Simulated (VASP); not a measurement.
# SnAu (Yuanjiangite) (P6_3/mmc) in VASP: relaxation of cell and atoms with PBEsol

Aim: the relaxation of cell and atoms of SnAu (Yuanjiangite) with PBEsol.

All numbers are computed with VASP 6.6.1; they aren't measurements. Logs are shortened: lines on timing, memory, paths and dates and some standing lists are left out, and cuts for length are marked.

## 1. The cell of the first run

It takes space group P6_3/mmc (No. 194, hexagonal). The conventional cell has a = 4.414 Å, b = 4.414 Å, c = 5.670 Å, α = 90.00°, β = 90.00°, γ = 120.00°. Within 3.8 Å of Sn (site symmetry -6m2) lie 6 Au at 2.92 Å. Within 3.7 Å of Au (site symmetry -3m) lie 2 Au at 2.83 Å and 6 Sn at 2.92 Å.

## 2. Relaxation of cell and atoms, PBEsol

INCAR

```
PREC = Accurate
ENCUT = 600
EDIFF = 1E-6
ISMEAR = 0
SIGMA = 0.1
LREAL = False
LASPH = True
NELM = 60
ALGO = Fast
ISIF = 3
LWAVE = False
LCHARG = False
GGA = PS
IBRION = 2
NSW = 70
EDIFFG = -0.005
```

KPOINTS

```
Automatic mesh
0
Gamma
  12 12 8
```

POSCAR

```
SnAu
1.0
    4.4142097288      0.0000000000      0.0000000000
   -2.2071048644      3.8228177628      0.0000000000
    0.0000000000      0.0000000000      5.6698098225
Sn Au
2 2
Direct
    0.3333333333      0.6666666667      0.2500000000
    0.6666666667      0.3333333333      0.7500000000
    0.0000000000      0.0000000000      0.0000000000
    0.0000000000      0.0000000000      0.5000000000
```

Potentials or basis: VASP PAW PBE potentials, release 64 (Sn_d, Au).

Started as:

```bash
$ cat potpaw_PBE.64/Sn_d/POTCAR potpaw_PBE.64/Au/POTCAR > POTCAR
$ mpirun -np 1 vasp_std > vasp.out
```

OUTCAR:

```text
PREC = Accurate
   ENCUT = 600
   EDIFF = 1E-6
   ISMEAR = 0
   LREAL = False
   LASPH = True
   NELM = 60
   ISIF = 3
   GGA = PS
   IBRION = 2
   NSW = 70
   EDIFFG = -0.005

 ion  position               nearest neighbor table
   1  0.333  0.667  0.250-   3 2.92   4 2.92   3 2.92   4 2.92   3 2.92   4 2.92
   2  0.667  0.333  0.750-   3 2.92   4 2.92   3 2.92   4 2.92   3 2.92   4 2.92
   3  0.000  0.000  0.000-   4 2.83   4 2.83   1 2.92   2 2.92   2 2.92   1 2.92   2 2.92   1 2.92

   4  0.000  0.000  0.500-   3 2.83   3 2.83   1 2.92   2 2.92   2 2.92   1 2.92   2 2.92   1 2.92

  LATTYP: Found a hexagonal cell.
 ALAT       =     4.4142097288
 C/A-ratio  =     1.2844450470

  Lattice vectors:

 A1 = (   4.4142097288,   0.0000000000,   0.0000000000)
 A2 = (  -2.2071048644,   3.8228177628,   0.0000000000)
 A3 = (   0.0000000000,   0.0000000000,   5.6698098225)

Analysis of symmetry for initial positions (statically):
=====================================================================
 Subroutine PRICEL returns:
 Original cell was already a primitive cell.

 Routine SETGRP: Setting up the symmetry group for a
 hexagonal supercell.

 Subroutine GETGRP returns: Found 24 space group operations
 (whereof 12 operations were pure point group operations)
 out of a pool of 24 trial point group operations.

The static configuration has the point symmetry D_3d.
 The point group associated with its full space group is D_6h.

Analysis of symmetry for dynamics (positions and initial velocities):
=====================================================================
 Subroutine PRICEL returns:
 Original cell was already a primitive cell.

 Routine SETGRP: Setting up the symmetry group for a
 hexagonal supercell.

 Subroutine GETGRP returns: Found 24 space group operations
 (whereof 12 operations were pure point group operations)
 out of a pool of 24 trial point group operations.

The dynamic configuration has the point symmetry D_3d.
 The point group associated with its full space group is D_6h.

 Subroutine INISYM returns: Found 24 space group operations
 (whereof 12 operations are pure point group operations),
 and found     1 'primitive' translations

----------------------------------------------------------------------------------------

                                     Primitive cell

  volume of cell :      95.6764

  direct lattice vectors                    reciprocal lattice vectors
     4.414209729  0.000000000  0.000000000     0.226541116  0.130793575  0.000000000
    -2.207104864  3.822817763  0.000000000     0.000000000  0.261587149  0.000000000
     0.000000000  0.000000000  5.669809823     0.000000000  0.000000000  0.176372759

  length of vectors
     4.414209729  4.414209729  5.669809823     0.261587149  0.261587149  0.176372759

  position of ions in fractional coordinates (direct lattice)
     0.333333333  0.666666667  0.250000000
     0.666666667  0.333333333  0.750000000
     0.000000000  0.000000000  0.000000000
     0.000000000  0.000000000  0.500000000

  ion indices of the primitive-cell ions
   primitive index   ion index
                 1           1
                 2           2
                 3           3
                 4           4

----------------------------------------------------------------------------------------

 KPOINTS: Automatic mesh

Automatic generation of k-mesh.
 Grid dimensions read from file:
 generate k-points for:   12   12    8

 Generating k-lattice:

  Cartesian coordinates                     Fractional coordinates (reciprocal lattice)
     0.018878426  0.010899465  0.000000000     0.083333333  0.000000000  0.000000000
     0.000000000  0.021798929  0.000000000     0.000000000  0.083333333  0.000000000
     0.000000000  0.000000000  0.022046595     0.000000000  0.000000000  0.125000000

  Length of vectors
     0.021798929  0.021798929  0.022046595

  Shift w.r.t. Gamma in fractional coordinates (k-lattice)
     0.000000000  0.000000000  0.000000000

 Subroutine IBZKPT returns following result:
 ===========================================

 Found     95 irreducible k-points:

 Following reciprocal coordinates:
            Coordinates               Weight
  0.000000  0.000000  0.000000      1.000000
  0.083333  0.000000  0.000000      6.000000
  0.166667  0.000000  0.000000      6.000000
  0.250000 -0.000000  0.000000      6.000000
  0.333333  0.000000  0.000000      6.000000
  0.416667 -0.000000  0.000000      6.000000
[... 16 lines left out ...]
  0.250000 -0.000000  0.125000     12.000000
  0.333333  0.000000  0.125000     12.000000
 [... further k-points ...]
   k-points           NKPTS =     95   k-points in BZ     NKDIM =     95   number of bands    NBANDS=     30
   number of dos      NEDOS =    301   number of ions     NIONS =      4
   total plane-waves  NPLWV =  62208
   dimension x,y,z NGX =    36 NGY =   36 NGZ =   48
   dimension x,y,z NGXF=    72 NGYF=   72 NGZF=   96
   ions per type =               2   2
   NGX,Y,Z   is equivalent  to a cutoff of  13.56, 13.56, 14.07 a.u.
   NGXF,Y,Z  is equivalent  to a cutoff of  27.12, 27.12, 28.15 a.u.
 SYSTEM =  unknown system
   PREC   = accura    normal or accurate (medium, high low for compatibility)
   ISTART =      0    job   : 0-new  1-cont  2-samecut
   ICHARG =      2    charge: 1-file 2-atom 10-const
   ISPIN  =      1    spin polarized calculation?
   LNONCOLLINEAR =      F non collinear calculations
   LSORBIT =      F    spin-orbit coupling
   LASPH  =      T    aspherical Exc in radial PAW
   ENCUT  =  600.0 eV  44.10 Ry    6.64 a.u.   8.82  8.82 11.32*2*pi/ulx,y,z
   NELM   =     60;   NELMIN=  2; NELMDL= -5     # of ELM steps
   EDIFF  = 0.1E-05   stopping-criterion for ELM
   LREAL  =      F    real-space projection
   EDIFFG = -.5E-02   stopping-criterion for IOM
   NSW    =     70    number of steps for IOM
   IBRION =      2    ionic relax: 0-MD 1-quasi-New 2-CG
   NFREE  =      1    steps in history (QN), initial steepest desc. (CG)
   ISIF   =      3    stress and relaxation
   ISYM   =      2    0-nonsym 1-usesym 2-fastsym
   POTIM  = 0.5000    time-step for ionic-motion
   TEBEG  =    0.0;   TEEND  =   0.0 temperature during run
   PSTRESS=    0.0 pullay stress
   NELECT =      50.0000    total number of electrons
   NUPDOWN=      -1.0000    fix difference up-down
   EMIN   =  10.00;   EMAX   =-10.00  energy-range for DOS
   EFERMI =   0.00;   METHOD = LEGACY
   ISMEAR =     0;   SIGMA  =   0.10  broadening in eV -4-tet -1-fermi 0-gaus
   EFERMI_NEDOS =   21; number of points for ismear=-14 and -15
   IALGO  =     68    algorithm
   IMIX   =      4    mixing-type and parameters
     AMIX     =   0.40;   BMIX     =  1.00
     AMIX_MAG =   1.60;   BMIX_MAG =  1.00
  volume/ion in A,a.u.               =      23.92       161.41
  Fermi-wavevector in a.u.,A,eV,Ry     =   1.318651  2.491889 23.658355  1.738840
  Thomas-Fermi vector in A             =   2.448605
   LORBIT       =      0    0 simple, 1 ext, 2 COOP (PROOUT), +10 PAW based schemes
   GGA     = PS    functional components
   LHFCALC =     F    Hartree Fock is set to
   AEXX    =    0.0000 exact exchange contribution
   IVDW    =     0    specifies the selected vdW correction
   LEPSILON=     F    determine dielectric tensor
   LRPA    =     F    only Hartree local field effects (RPA)
 conjugate gradient relaxation of ions
 non-spin polarized calculation
 RMM-DIIS sequential band-by-band and
 Gauss-broadening in eV      SIGMA  =   0.10
  energy-cutoff  :      600.00
  volume of cell :       95.68
 maximum number of plane-waves:      3250
 NGX is ok and might be reduce to    36
   NGX = 17   NGY = 17   NGZ = 23

--------------------------------------- Ionic step        1  -------------------------------------------

 number of electron      49.9999997 magnetization

 Free energy of the ion-electron system (eV)
  ---------------------------------------------------
  ext. energy  EPLUGINS =         0.00000000
  ---------------------------------------------------
  free energy    TOTEN  =       -17.07949197 eV

  energy without entropy =      -17.07394428  energy(sigma->0) =      -17.07671812

------------------------ aborting loop because EDIFF is reached ----------------------------------------

  FORCE on cell =-STRESS in cart. coord.  units (eV):
  Direction    XX          YY          ZZ          XY          YZ          ZX
  --------------------------------------------------------------------------------------
  -------------------------------------------------------------------------------------
  Total       -2.5516609     -2.5516609     -2.9710670      0.0000000      0.0000000      0.0000000
  in kB      -42.7295662    -42.7295662    -49.7528521      0.0000000      0.0000000      0.0000000
  external PRESSURE =     -45.0706615 kB  Pullay stress =       0.0000000 kB

 VOLUME and BASIS-vectors are now :
 -----------------------------------------------------------------------------
  energy-cutoff  :      600.00
  volume of cell :       95.68
      direct lattice vectors                 reciprocal lattice vectors
     4.414209729  0.000000000  0.000000000     0.226541116  0.130793575  0.000000000
    -2.207104864  3.822817763  0.000000000     0.000000000  0.261587149  0.000000000
     0.000000000  0.000000000  5.669809823     0.000000000  0.000000000  0.176372759
[... 153 lines left out ...]
 POSITION                                       TOTAL-FORCE (eV/Angst)
 -----------------------------------------------------------------------------------
     -0.00000      2.50306      1.38818        -0.000000      0.000000      0.000000
      2.16771      1.25153      4.16454        -0.000000     -0.000000     -0.000000
     -2.16771      3.75459      0.00000         0.000000      0.000000      0.000000
     -2.16771      3.75459      2.77636         0.000000      0.000000      0.000000
 -----------------------------------------------------------------------------------
    total drift:                               -0.000000      0.000000      0.000000

  FREE ENERGIE OF THE ION-ELECTRON SYSTEM (eV)
  ---------------------------------------------------
  free  energy   TOTEN  =       -17.1596657927 eV

  energy  without entropy=      -17.1526106251  energy(sigma->0) =      -17.15613821

--------------------------------------- Ionic step        6  -------------------------------------------

 number of electron      49.9999998 magnetization

 Free energy of the ion-electron system (eV)
  ---------------------------------------------------
  ext. energy  EPLUGINS =         0.00000000
  ---------------------------------------------------
  free energy    TOTEN  =       -17.15968994 eV

  energy without entropy =      -17.15261520  energy(sigma->0) =      -17.15615257

 E-fermi :   8.3446     XC(G=0): -11.2033

 val. band max:        8.3356085903   @ k =   0.0833   0.0000   0.0000
 cond. band min:       8.3461046492   @ k =   0.1667   0.0000   0.0000
 fundamental gap:      0.0104960589
 Fermi energy:         8.3445805723

 k-point     1 :       0.0000    0.0000    0.0000
  band No.  band energies     occupation
      1     -13.1626      2.00000
      2     -13.1626      2.00000
      3     -13.1422      2.00000
      4     -13.1422      2.00000
      5     -13.1356      2.00000
      6     -13.1356      2.00000
[... 781 lines left out ...]
     29      12.1687      0.00000
     30      12.5574      0.00000

 [... further k-points ...]

------------------------ aborting loop because EDIFF is reached ----------------------------------------

  FORCE on cell =-STRESS in cart. coord.  units (eV):
  Direction    XX          YY          ZZ          XY          YZ          ZX
  --------------------------------------------------------------------------------------
  -------------------------------------------------------------------------------------
  Total        0.0080312      0.0080312      0.0199196      0.0000000      0.0000000      0.0000000
  in kB        0.1424975      0.1424975      0.3534348      0.0000000      0.0000000      0.0000000
  external PRESSURE =       0.2128099 kB  Pullay stress =       0.0000000 kB

 VOLUME and BASIS-vectors are now :
 -----------------------------------------------------------------------------
  energy-cutoff  :      600.00
  volume of cell :       90.30
      direct lattice vectors                 reciprocal lattice vectors
     4.334211569  0.000000000  0.000000000     0.230722470  0.133207680 -0.000000000
    -2.167105784  3.753537324  0.000000000    -0.000000000  0.266415361  0.000000000
     0.000000000  0.000000000  5.550484010    -0.000000000 -0.000000000  0.180164468

 POSITION                                       TOTAL-FORCE (eV/Angst)
 -----------------------------------------------------------------------------------
     -0.00000      2.50236      1.38762        -0.000000     -0.000000      0.000000
      2.16711      1.25118      4.16286         0.000000      0.000000      0.000000
      4.33421      0.00000      0.00000         0.000000     -0.000000     -0.000000
      0.00000      0.00000      2.77524         0.000000     -0.000000     -0.000000
 -----------------------------------------------------------------------------------
    total drift:                               -0.000000      0.000000      0.000000

  FREE ENERGIE OF THE ION-ELECTRON SYSTEM (eV)
  ---------------------------------------------------
  free  energy   TOTEN  =       -17.1596899448 eV

  energy  without entropy=      -17.1526152003  energy(sigma->0) =      -17.15615257

 reached required accuracy - stopping structural energy minimisation
```

It took 14 min on 1 thread of AMD EPYC 9R45 (Zen 5), shared host; peak memory 0.44 GiB.

What came out:

- Free energy: -17.1597 eV
- Relaxed volume: 22.57 Å³/atom
- Relaxed cell: a = 4.334 Å, b = 4.334 Å, c = 5.550 Å, α = 90.00°, β = 90.00°, γ = 120.00°
- Space group after relaxing (to 0.05 Å): P6_3/mmc (No. 194)
- Energy gained by relaxing: 20.0 meV/atom
- Ionic steps: 6
- Pressure after relaxing: 0.0 GPa
- Band gap on the k mesh: zero (band 25 reaches 10.91 eV, above the bottom of band 26 at 6.09 eV)

Step by step:
```tsv
step	energy change (eV)	largest force (eV/Å)	pressure (GPa)	volume (Å³)
1	0.0000	0.0000	-4.51	95.68
2	-0.0350	0.0000	4.07	86.66
3	-0.0802	0.0000	-0.03	90.34
4	-0.0802	0.0000	0.09	90.23
5	-0.0802	0.0000	-0.10	90.39
6	-0.0802	0.0000	0.02	90.30
```

Final structure:
```cif
data_structure
_symmetry_space_group_name_H-M 'P 1'
_symmetry_Int_Tables_number 1
_cell_length_a 4.3342
_cell_length_b 4.3342
_cell_length_c 5.5505
_cell_angle_alpha 90.000
_cell_angle_beta 90.000
_cell_angle_gamma 120.000
_cell_volume 90.30
loop_
_atom_site_label
_atom_site_type_symbol
_atom_site_fract_x
_atom_site_fract_y
_atom_site_fract_z
_atom_site_occupancy
Sn1 Sn 0.33333 0.66667 0.25000 1
Sn2 Sn 0.66667 0.33333 0.75000 1
Au1 Au 0.00000 0.00000 0.00000 1
Au2 Au 0.00000 0.00000 0.50000 1
```

Levels at points of the mesh, in eV from the Fermi level:
```
           k point  band 23  band 24  band 25  band 26  band 27  band 28
(0.00, 0.00, 0.00)    -0.90     0.89     0.89     2.87     2.96     3.32
(0.50, 0.00, 0.00)    -2.14    -1.87    -1.82    -1.16     0.76     3.64
(0.00, 0.00, 0.50)     0.07     0.07     2.57     2.57     2.57     2.57
(0.50, 0.00, 0.50)    -3.88    -3.88     0.57     0.57     1.64     1.64
```

Caveat: the PAW data sets were made with another functional, which shifts forces and pressure a little; spin-orbit coupling is left out, which moves the levels of the heavy elements.
